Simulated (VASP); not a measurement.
# CuF2 (P4/mmm) in VASP: further runs

Aim: see how the results for CuF2 move with the level of theory and the settings. Levels: PBEsol, BLYP, LDA. Tasks: single point.

Program: VASP 6.6.1. These are calculated values, not measurements. Logs are shortened: lines on timing, memory, paths and dates and some standing lists are left out, and cuts for length are marked.

### Step 1. The cell of the first run

The structure is tetragonal, space group P4/mmm (No. 123). The conventional cell has a = 3.747 Å, b = 3.747 Å, c = 3.607 Å, α = 90.00°, β = 90.00°, γ = 90.00°. Within 2.5 Å of Cu (site symmetry 4/mmm) lie 4 F at 1.87 Å. Within 2.5 Å of F (site symmetry mmm) lie 2 Cu at 1.87 Å.

### Step 2. Single point, PBEsol

Input file INCAR:

```
SYSTEM = CuF2
PREC = Accurate ; ENCUT = 520
EDIFF = 1E-6 ; ISMEAR = -1
SIGMA = 0.1 ; LREAL = .FALSE.
LASPH = .TRUE. ; NELM = 100
ALGO = Normal ; ISIF = 2
LWAVE = .FALSE. ; LCHARG = .FALSE.
GGA = PS ; NBANDS = 20
```

Input file KPOINTS:

```
regular mesh
0
G
  9 9 9
  0 0 0
```

Input file POSCAR:

```
CuF2
1.0
    3.7470110000      0.0000000000      0.0000000000
    0.0000000000      3.7470110000      0.0000000000
    0.0000000000      0.0000000000      3.6073050000
Cu F
1 2
Direct
    0.0000000000      0.0000000000      0.0000000000
    0.5000000000      0.0000000000      0.0000000000
    0.0000000000      0.5000000000      0.0000000000
```

Potentials or basis: VASP PAW PBE potentials, release 64 (Cu, F).

Started as:

```
> cat potpaw_PBE.64/Cu/POTCAR potpaw_PBE.64/F/POTCAR > POTCAR
> mpirun -np 1 vasp_std > vasp.out
```

OUTCAR:

```text
SYSTEM = CuF2
   PREC = Accurate
   ENCUT = 520
   EDIFF = 1E-6
   ISMEAR = -1
   LREAL = .FALSE.
   LASPH = .TRUE.
   NELM = 100
   ISIF = 2
   GGA = PS

 ion  position               nearest neighbor table
   1  0.000  0.000  0.000-   2 1.87   3 1.87   3 1.87   2 1.87
   2  0.500  0.000  0.000-   1 1.87   1 1.87
   3  0.000  0.500  0.000-   1 1.87   1 1.87

  LATTYP: Found a simple tetragonal cell.
 ALAT       =     3.7470110000
 C/A-ratio  =     0.9627153483

  Lattice vectors:

 A1 = (   3.7470110000,   0.0000000000,   0.0000000000)
 A2 = (   0.0000000000,   3.7470110000,   0.0000000000)
 A3 = (   0.0000000000,   0.0000000000,   3.6073050000)

Analysis of symmetry for initial positions (statically):
=====================================================================
 Subroutine PRICEL returns:
 Original cell was already a primitive cell.

 Routine SETGRP: Setting up the symmetry group for a
 simple tetragonal supercell.

 Subroutine GETGRP returns: Found 16 space group operations
 (whereof 16 operations were pure point group operations)
 out of a pool of 16 trial point group operations.

The static configuration has the point symmetry D_4h.

Analysis of symmetry for dynamics (positions and initial velocities):
=====================================================================
 Subroutine PRICEL returns:
 Original cell was already a primitive cell.

 Routine SETGRP: Setting up the symmetry group for a
 simple tetragonal supercell.

 Subroutine GETGRP returns: Found 16 space group operations
 (whereof 16 operations were pure point group operations)
 out of a pool of 16 trial point group operations.

The dynamic configuration has the point symmetry D_4h.

 Subroutine INISYM returns: Found 16 space group operations
 (whereof 16 operations are pure point group operations),
 and found     1 'primitive' translations

----------------------------------------------------------------------------------------

                                     Primitive cell

  volume of cell :      50.6469

  direct lattice vectors                    reciprocal lattice vectors
     3.747011000  0.000000000  0.000000000     0.266879387  0.000000000  0.000000000
     0.000000000  3.747011000  0.000000000     0.000000000  0.266879387  0.000000000
     0.000000000  0.000000000  3.607305000     0.000000000  0.000000000  0.277215262

  length of vectors
     3.747011000  3.747011000  3.607305000     0.266879387  0.266879387  0.277215262

  position of ions in fractional coordinates (direct lattice)
     0.000000000  0.000000000  0.000000000
     0.500000000  0.000000000  0.000000000
     0.000000000  0.500000000  0.000000000

  ion indices of the primitive-cell ions
   primitive index   ion index
                 1           1
                 2           2
                 3           3

----------------------------------------------------------------------------------------

 KPOINTS: regular mesh

Automatic generation of k-mesh.
 Grid dimensions read from file:
 generate k-points for:    9    9    9

 Generating k-lattice:

  Cartesian coordinates                     Fractional coordinates (reciprocal lattice)
     0.029653265  0.000000000  0.000000000     0.111111111  0.000000000  0.000000000
     0.000000000  0.029653265  0.000000000     0.000000000  0.111111111  0.000000000
     0.000000000  0.000000000  0.030801696     0.000000000  0.000000000  0.111111111

  Length of vectors
     0.029653265  0.029653265  0.030801696

  Shift w.r.t. Gamma in fractional coordinates (k-lattice)
     0.000000000  0.000000000  0.000000000

 Subroutine IBZKPT returns following result:
 ===========================================

 Found     75 irreducible k-points:

 Following reciprocal coordinates:
            Coordinates               Weight
  0.000000  0.000000  0.000000      1.000000
  0.111111  0.000000  0.000000      4.000000
  0.222222  0.000000  0.000000      4.000000
  0.333333  0.000000  0.000000      4.000000
  0.444444  0.000000  0.000000      4.000000
  0.111111  0.111111  0.000000      4.000000
[... 16 lines left out ...]
  0.333333  0.111111  0.111111     16.000000
  0.444444  0.111111  0.111111     16.000000
 [... further k-points ...]
   k-points           NKPTS =     75   k-points in BZ     NKDIM =     75   number of bands    NBANDS=     20
   number of dos      NEDOS =    301   number of ions     NIONS =      3
   total plane-waves  NPLWV =  21952
   dimension x,y,z NGX =    28 NGY =   28 NGZ =   28
   dimension x,y,z NGXF=    56 NGYF=   56 NGZF=   56
   ions per type =               1   2
   NGX,Y,Z   is equivalent  to a cutoff of  12.42, 12.42, 12.90 a.u.
   NGXF,Y,Z  is equivalent  to a cutoff of  24.85, 24.85, 25.81 a.u.
 SYSTEM =  CuF2
   PREC   = accura    normal or accurate (medium, high low for compatibility)
   ISTART =      0    job   : 0-new  1-cont  2-samecut
   ICHARG =      2    charge: 1-file 2-atom 10-const
   ISPIN  =      1    spin polarized calculation?
   LNONCOLLINEAR =      F non collinear calculations
   LSORBIT =      F    spin-orbit coupling
   LASPH  =      T    aspherical Exc in radial PAW
   ENCUT  =  520.0 eV  38.22 Ry    6.18 a.u.   6.97  6.97  6.71*2*pi/ulx,y,z
   NELM   =    100;   NELMIN=  2; NELMDL= -5     # of ELM steps
   EDIFF  = 0.1E-05   stopping-criterion for ELM
   LREAL  =      F    real-space projection
   EDIFFG = 0.1E-04   stopping-criterion for IOM
   NSW    =      0    number of steps for IOM
   IBRION =     -1    ionic relax: 0-MD 1-quasi-New 2-CG
   NFREE  =      0    steps in history (QN), initial steepest desc. (CG)
   ISIF   =      2    stress and relaxation
   ISYM   =      2    0-nonsym 1-usesym 2-fastsym
   POTIM  = 0.5000    time-step for ionic-motion
   TEBEG  =    0.0;   TEEND  =   0.0 temperature during run
   PSTRESS=    0.0 pullay stress
   NELECT =      25.0000    total number of electrons
   NUPDOWN=      -1.0000    fix difference up-down
   EMIN   =  10.00;   EMAX   =-10.00  energy-range for DOS
   EFERMI =   0.00;   METHOD = LEGACY
   ISMEAR =    -1;   SIGMA  =   0.10  broadening in eV -4-tet -1-fermi 0-gaus
   EFERMI_NEDOS =   21; number of points for ismear=-14 and -15
   IALGO  =     38    algorithm
   IMIX   =      4    mixing-type and parameters
     AMIX     =   0.40;   BMIX     =  1.00
     AMIX_MAG =   1.60;   BMIX_MAG =  1.00
  volume/ion in A,a.u.               =      16.88       113.93
  Fermi-wavevector in a.u.,A,eV,Ry     =   1.293810  2.444947 22.775402  1.673945
  Thomas-Fermi vector in A             =   2.425432
   LORBIT       =      0    0 simple, 1 ext, 2 COOP (PROOUT), +10 PAW based schemes
   GGA     = PS    functional components
   LHFCALC =     F    Hartree Fock is set to
   AEXX    =    0.0000 exact exchange contribution
   IVDW    =     0    specifies the selected vdW correction
   LEPSILON=     F    determine dielectric tensor
   LRPA    =     F    only Hartree local field effects (RPA)
 non-spin polarized calculation
  energy-cutoff  :      520.00
  volume of cell :       50.65
 maximum number of plane-waves:      1384
 NGX is ok and might be reduce to    28
   NGX = 13   NGY = 13   NGZ = 13

 number of electron      24.9999988 magnetization

 Free energy of the ion-electron system (eV)
  ---------------------------------------------------
  ext. energy  EPLUGINS =         0.00000000
  ---------------------------------------------------
  free energy    TOTEN  =       -12.24279553 eV

  energy without entropy =      -12.20333385  energy(sigma->0) =      -12.22306469

 E-fermi :  -1.6113     XC(G=0):  -8.1609

 val. band max:       -1.6140722381   @ k =   0.2222   0.2222   0.4444
 cond. band min:      -1.5470836178   @ k =   0.4444   0.1111   0.3333
 fundamental gap:      0.0669886203
 Fermi energy:        -1.6113002367

 k-point     1 :       0.0000    0.0000    0.0000
  band No.  band energies     occupation
      1     -23.8914      2.00000
      2     -23.1844      2.00000
      3      -6.5765      2.00000
      4      -6.5765      2.00000
      5      -4.7943      2.00000
      6      -3.9455      2.00000
[... 12 lines left out ...]
     19      13.2430      0.00000
     20      14.9675      0.00000

 k-point     2 :       0.1111    0.0000    0.0000
  band No.  band energies     occupation
      1     -23.8626      2.00000
      2     -23.1962      2.00000
      3      -6.8003      2.00000
      4      -6.5507      2.00000
      5      -4.8249      2.00000
      6      -4.2020      2.00000
[... 12 lines left out ...]
     19      13.4304      0.00000
     20      15.6920      0.00000

 k-point     3 :       0.2222    0.0000    0.0000
  band No.  band energies     occupation
      1     -23.7821      2.00000
      2     -23.2320      2.00000
      3      -7.3006      2.00000
      4      -6.4772      2.00000
      5      -4.9166      2.00000
      6      -4.6286      2.00000
[... 12 lines left out ...]
     19      13.8350      0.00000
     20      16.9051      0.00000

 k-point     4 :       0.3333    0.0000    0.0000
  band No.  band energies     occupation
      1     -23.6700      2.00000
      2     -23.2927      2.00000
      3      -7.7891      2.00000
      4      -6.3717      2.00000
      5      -5.0351      2.00000
      6      -4.9871      2.00000
[... 12 lines left out ...]
     19      14.3341      0.00000
     20      16.4512      0.00000

 k-point     5 :       0.4444    0.0000    0.0000
  band No.  band energies     occupation
      1     -23.5613      2.00000
      2     -23.3672      2.00000
      3      -8.0756      2.00000
      4      -6.2802      2.00000
      5      -5.2095      2.00000
      6      -5.1142      2.00000
[... 12 lines left out ...]
     19      14.5448      0.00000
     20      16.0633      0.00000
[... 353 lines left out ...]
      6      -4.5444      2.00000
[... 12 lines left out ...]
     19      14.4248      0.00000
     20      16.2680      0.00000

 k-point    22 :       0.2222    0.1111    0.1111
  band No.  band energies     occupation
      1     -23.7528      2.00000
      2     -23.2368      2.00000
      3      -7.3019      2.00000
      4      -6.7050      2.00000
      5      -5.0109      2.00000
      6      -4.9621      2.00000
[... 12 lines left out ...]
     19      14.4186      0.00000
     20      16.2008      0.00000

 k-point    23 :       0.3333    0.1111    0.1111
  band No.  band energies     occupation
      1     -23.6442      2.00000
      2     -23.2927      2.00000
      3      -7.7977      2.00000
      4      -6.6301      2.00000
      5      -5.3237      2.00000
      6      -5.0863      2.00000
[... 12 lines left out ...]
     19      14.4477      0.00000
     20      15.4282      0.00000

 k-point    24 :       0.4444    0.1111    0.1111
  band No.  band energies     occupation
      1     -23.5390      2.00000
      2     -23.3632      2.00000
      3      -8.0885      2.00000
      4      -6.5664      2.00000
      5      -5.5235      2.00000
      6      -5.1555      2.00000
[... 12 lines left out ...]
     19      14.6831      0.00000
     20      14.9939      0.00000

 [... further k-points ...]

------------------------ aborting loop because EDIFF is reached ----------------------------------------

  FORCE on cell =-STRESS in cart. coord.  units (eV):
  Direction    XX          YY          ZZ          XY          YZ          ZX
  --------------------------------------------------------------------------------------
  -------------------------------------------------------------------------------------
  Total       -1.2330005     -1.2330005     -0.1062478      0.0000000      0.0000000      0.0000000
  in kB      -39.0050677    -39.0050677     -3.3610698      0.0000000      0.0000000      0.0000000
  external PRESSURE =     -27.1237351 kB  Pullay stress =       0.0000000 kB

 VOLUME and BASIS-vectors are now :
 -----------------------------------------------------------------------------
  energy-cutoff  :      520.00
  volume of cell :       50.65
      direct lattice vectors                 reciprocal lattice vectors
     3.747011000  0.000000000  0.000000000     0.266879387  0.000000000  0.000000000
     0.000000000  3.747011000  0.000000000     0.000000000  0.266879387  0.000000000
     0.000000000  0.000000000  3.607305000     0.000000000  0.000000000  0.277215262

 POSITION                                       TOTAL-FORCE (eV/Angst)
 -----------------------------------------------------------------------------------
      0.00000      0.00000      0.00000         0.000000      0.000000      0.000000
      1.87351      0.00000      0.00000         0.000000      0.000000      0.000000
      0.00000      1.87351      0.00000         0.000000      0.000000      0.000000
 -----------------------------------------------------------------------------------
    total drift:                                0.000000      0.000000     -0.000000

  FREE ENERGIE OF THE ION-ELECTRON SYSTEM (eV)
  ---------------------------------------------------
  free  energy   TOTEN  =       -12.2427955272 eV

  energy  without entropy=      -12.2033338453  energy(sigma->0) =      -12.22306469
```

Wall time 83 s (1 thread of Intel Xeon 8259CL, shared host); peak memory 0.2 GiB.

Results:

```yaml
Free_energy: -12.2428 eV
Pressure: -2.7 GPa
Band_gap_on_the_k_mesh: zero (an odd number of electrons rules out a gap without spin polarisation)
```

Caveat: the PAW data sets were made with another functional, which shifts forces and pressure a little; an odd number of electrons without spin polarisation forces a metal; a magnetic or distorted state may lie lower. With open d or f shells a metallic result of PBEsol can be an artefact of self-interaction; +U or a hybrid may open a gap.

(Part 1 of 2 ends here.)

The gap in the log of VASP goes by the Fermi energy; the results here count the filled bands.